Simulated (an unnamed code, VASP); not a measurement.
# Cross-check of InTe between VASP and the unnamed code, part 2 of 2

Wanted: the spread between two codes on one cell, functional and k mesh. Of the first pair: The structure shown is the start of the unnamed-code relaxation below; VASP solves that cell, so the two are compared at the walk's first step.

VASP 6.6.1 and the unnamed code.

So far: The structure; the unnamed code: relaxation, revPBE; VASP: single point, revPBE, start cell, pair 1.

## (3) VASP: single point, revPBE, start cell, pair 1 (continued)

Level of this step: revPBE; plane waves and PAW (Te, In_d) (VASP).

Numbers of over 12 decimals in the logs are rounded to 6 here.

From OUTCAR (step 3):

```text
ion  position               nearest neighbor table
   1  0.333  0.667  0.384-   3 2.82   3 2.82   3 2.82
   2  0.333  0.667  0.223-   4 2.82   4 2.82   4 2.82
   3  1.000  1.000  0.346-   1 2.82   1 2.82   1 2.82   4 2.97
   4  1.000  1.000  0.261-   2 2.82   2 2.82   2 2.82   3 2.97

  LATTYP: Found a hexagonal cell.
 ALAT       =     4.2975840000
 C/A-ratio  =     8.1606158251

 Subroutine GETGRP returns: Found 12 space group operations
 (whereof  6 operations were pure point group operations)

The static configuration has the point symmetry C_3v.
 The point group associated with its full space group is D_3h.

 Found      7 irreducible k-points:

   k-points           NKPTS =      7   k-points in BZ     NKDIM =      7   number of bands    NBANDS=     25

   dimension x,y,z NGX =    28 NGY =   28 NGZ =  240
   dimension x,y,z NGXF=    56 NGYF=   56 NGZF=  480

   ENCUT  =  400.0 eV  29.40 Ry    5.42 a.u.   7.01  7.01 57.19*2*pi/ulx,y,z

   NELECT =      38.0000    total number of electrons

 k-points in reciprocal lattice and weights: Automatic mesh
   0.00000000  0.00000000  0.00000000       0.028
   0.16666667  0.00000000  0.00000000       0.167
   0.33333333 -0.00000000  0.00000000       0.167
   0.50000000  0.00000000  0.00000000       0.083
   0.16666667  0.16666667  0.00000000       0.167
   0.33333333  0.16666667  0.00000000       0.333
   0.33333333  0.33333333  0.00000000       0.056

 dipolmoment           0.000000      0.000000      0.000003 electrons x Angstroem

 average (electrostatic) potential at core
       1 -96.6080       2 -96.6080       3-103.7102       4-103.7102

 E-fermi :  -2.0394

 k-point     1 :       0.0000    0.0000    0.0000
  band No.  band energies     occupation
    ...
     15      -3.3026      2.00000
     16      -3.3026      2.00000
     17      -3.2154      2.00000
     18      -3.2154      2.00000
     19      -2.8386      2.00000
     20      -1.3429      0.00000
     21      -0.5108      0.00000
     22       1.1437      0.00000
     23       1.1437      0.00000
     24       1.8018      0.00000
    ...

 k-point     2 :       0.1667    0.0000    0.0000
  band No.  band energies     occupation
    ...
     15      -4.5684      2.00000
     16      -4.3305      2.00000
     17      -3.6512      2.00000
     18      -3.5328      2.00000
     19      -2.7911      2.00000
     20      -0.5504      0.00000
     21      -0.0357      0.00000
     22       1.0921      0.00000
     23       1.4947      0.00000
     24       1.5242      0.00000
    ...

 k-point     3 :       0.3333   -0.0000    0.0000
  band No.  band energies     occupation
    ...
     15      -5.4230      2.00000
     16      -4.5789      2.00000
     17      -4.1977      2.00000
     18      -4.0418      2.00000
     19      -3.2193      2.00000
     20      -0.8998      0.00000
     21      -0.6064      0.00000
     22       1.0885      0.00000
     23       1.2288      0.00000
     24       1.8224      0.00000
    ...

  Total        3.4659454      3.4659456      0.4015114      0.0000000      0.0000000      0.0000000
  in kB        9.8993256      9.8993260      1.1467845      0.0000000      0.0000000      0.0000000
  external PRESSURE =       6.9818120 kB  Pullay stress =       0.0000000 kB

  energy-cutoff  :      400.00
  volume of cell :      560.95
      direct lattice vectors                 reciprocal lattice vectors
     4.297584000  0.000000000  0.000000000     0.232688878  0.134342984  0.000000000
    -2.148792000  3.721817000  0.000000000     0.000000000  0.268685967  0.000000000
     0.000000000  0.000000000 35.070932000     0.000000000  0.000000000  0.028513642

 POSITION                                       TOTAL-FORCE (eV/Angst)
 -----------------------------------------------------------------------------------
      0.00000      2.48121     13.47139         0.000000      0.000000      0.655007
      0.00000      2.48121      7.83592         0.000000      0.000000     -0.655007
      2.14879      3.72182     12.13709        -0.000000      0.000000     -1.092022
      2.14879      3.72182      9.17021        -0.000000      0.000000      1.092022
 -----------------------------------------------------------------------------------
    total drift:                               -0.000001      0.000467     -0.000107

  FREE ENERGIE OF THE ION-ELECTRON SYSTEM (eV)
  ---------------------------------------------------
  free  energy   TOTEN  =       -11.5899441500 eV

  energy  without entropy=      -11.5899439801  energy(sigma->0) =      -11.58994407

 vacuum level on the upper side and lower side of the slab         2.422         2.421

 total charge
# of ion       s       p       d       tot
------------------------------------------
    1        1.375   2.027   0.022   3.424
    2        1.375   2.027   0.022   3.424
    3        0.873   0.641   9.868  11.382
    4        0.873   0.641   9.868  11.382
--------------------------------------------------
tot          4.496   5.337  19.780  29.612

[... 3 further parts left out ...]
```

## (4) Comparison

Known differences besides the potentials themselves: the unnamed code cuts the interaction across the vacuum, VASP repeats the sheet with a dipole correction (LDIPOL); the data sets hold 58 valence electrons in the unnamed code (on its default PAW (the set named soft_2) files) and 38 in VASP; the cutoff is 420 eV in the unnamed code and 400 eV in VASP; the unnamed code makes its cores anew for this functional, VASP keeps those of its PBE data sets. Total energies have different zeros and are not compared.

Forces (eV/Å; atoms numbered as in POSCAR):

```
atom       unnamed x, y, z          VASP x, y, z
 Te1   0.000, 0.000, 0.641   0.000, 0.000, 0.655
 Te2  0.000, 0.000, -0.641  0.000, 0.000, -0.655
 In3  0.000, 0.000, -1.083  0.000, 0.000, -1.092
 In4   0.000, 0.000, 1.083   0.000, 0.000, 1.092
```

The forces differ by 7.0 meV/Å r.m.s., which is 1.3 % of the r.m.s. force of 0.520 eV/Å (both taken over all components). Where the cell holds vacuum, a pressure given here is an average over it and none of the material.

## (5) the unnamed code: relaxation, revPBE

This run makes the geometry at which the two programs are then compared.

The structure compared here is the end of the unnamed-code relaxation.

This is the run of step 2 again, met here at its other cell.

## (6) VASP: single point, revPBE, relaxed cell, pair 2

The same cell, functional, mesh and smearing now go to VASP, with its own data sets.

Contents of INCAR:

```
SYSTEM = InTe
PREC = Accurate
ENCUT = 400
EDIFF = 1E-06
NELM = 120
ISMEAR = -1
SIGMA = 0.05
LREAL = .FALSE.
ALGO = Normal
GGA = RE
NBANDS = 25
LORBIT = 11
LWAVE = .FALSE.
LCHARG = .FALSE.
ISIF = 2
LDIPOL = .TRUE.
IDIPOL = 3
DIPOL = 0.5 0.5 0.304
LVHAR = .TRUE.
LASPH = .TRUE.
GGA_COMPAT = .FALSE.
EFERMI = MIDGAP
NELMDL = -8
```

Contents of POSCAR:

```
InTe
1.0
    4.4403291109      0.0000000030      0.0000000000
   -2.2201645580      3.8454378097      0.0000000000
    0.0000000000      0.0000000000     35.0709317114
Te In
2 2
Direct
    0.3333333333      0.6666666667      0.3836481753
    0.3333333333      0.6666666667      0.2239006841
    1.0000000000      0.0000000000      0.3444233689
    1.0000000000      0.0000000000      0.2631254905
```

Contents of KPOINTS:

```
Automatic mesh
0
Gamma
6 6 1
0 0 0
```

The projector-augmented-wave data sets are Te and In_d (PBE family, release 64).

Run with:

```bash
$ mpirun -np 1 vasp_std
```

The program printed:

```text
[banner, memory and clock lines left out]
running    1 mpi-ranks, on    1 nodes
[...]
[... a notice as in an earlier step ...]

 LDA part: xc-table for (Slater+PW92), standard interpolation
 POSCAR, INCAR and KPOINTS ok, starting setup
[...]
entering main loop
       N       E                     dE             d eps       ncg     rms          rms(c)
DAV:   1     0.254525416131E+03    0.25453E+03   -0.12750E+04   422   0.916E+02
DAV:   2     0.113857181819E+02   -0.24314E+03   -0.23974E+03   412   0.261E+02
DAV:   3    -0.111293919419E+02   -0.22515E+02   -0.22423E+02   459   0.100E+02
DAV:   4    -0.119027064122E+02   -0.77331E+00   -0.77289E+00   468   0.230E+01
[...]
DAV:  23    -0.117540341454E+02   -0.20138E-05   -0.26068E-08   292   0.726E-04    0.253E-04
DAV:  24    -0.117540359218E+02   -0.17764E-05   -0.32251E-08   284   0.515E-04    0.449E-04
DAV:  25    -0.117540360248E+02   -0.10303E-06   -0.40863E-09   275   0.284E-04
   1 F= -.11754036E+02 E0= -.11754036E+02  d E =-.898250E-06
```

OUTCAR, selected parts (step 6):

```text
  Total       -0.0094861     -0.0094861     -0.0071318     -0.0000000      0.0000000      0.0000000
  in kB       -0.0253799     -0.0253799     -0.0190810     -0.0000000      0.0000000      0.0000000
  external PRESSURE =      -0.0232803 kB  Pullay stress =       0.0000000 kB

 POSITION                                       TOTAL-FORCE (eV/Angst)
 -----------------------------------------------------------------------------------
     -0.00000      2.56363     13.45490        -0.000000      0.000000      0.010022
     -0.00000      2.56363      7.85241        -0.000000      0.000000     -0.010022
      0.00000      0.00000     12.07925        -0.000000      0.000000     -0.004890
      0.00000      0.00000      9.22806         0.000000     -0.000000      0.004890
 -----------------------------------------------------------------------------------
    total drift:                                0.000000     -0.000000     -0.000104

  FREE ENERGIE OF THE ION-ELECTRON SYSTEM (eV)
  ---------------------------------------------------
  free  energy   TOTEN  =       -11.7540360248 eV

  energy  without entropy=      -11.7540351266  energy(sigma->0) =      -11.75403558

[... 1 part as in an earlier step ...]

[... 2 further parts left out ...]
[key lines of the parts left out:]
E-fermi :  -2.3979
```

## (7) Side by side

What differs besides the data sets and the points named for the pairs above, as far as they apply: the data sets hold 58 valence electrons in the unnamed code (on its default PAW (the set named soft_2) files) and 38 in VASP. Total energies have different zeros and are not compared.

Compared:

```
              quantity  unnamed  VASP  difference
gap on the k mesh (eV)   1.256  1.229      +0.027
```

The largest component of a force difference here is 12 meV/Å. A gap on the mesh is an upper bound, since the band edges may lie between its points. Where the cell holds vacuum, a pressure given here is an average over it and none of the material.

## (8) Outcome

```json
{
 "r.m.s. force difference (single point, revPBE, start cell, pair 1)": "1.3 % of the r.m.s. force",
 "difference in gap on the k mesh (single point, revPBE, relaxed cell, pair 2)": "0.027 eV"
}
```

What this shows: The r.m.s. force difference is 1.3 % of the r.m.s. force (single point, revPBE, start cell, pair 1), within the 3 % picked in this series as the mark of a large difference. The data sets hold unlike numbers of valence electrons (58 in the unnamed code and 38 in VASP), so part of the differences may come from the potentials. How closely two codes agree says nothing of how well the functional describes the real material.

[Lines on the potential files, build, host, timing and source positions are cut from VASP's logs without a mark.]

[Logs are printed without paths, hosts, clocks, repeated set-up lines and the standing remarks that a program may print on its own settings, such as how far it seeks lower states.]

[Hosts, paths, dates, database ids (printed as entryN), source tags and the programs' standing remarks are cut or masked in the printed files.]

[VASP runs that did not converge can be left out without a line of their own.]
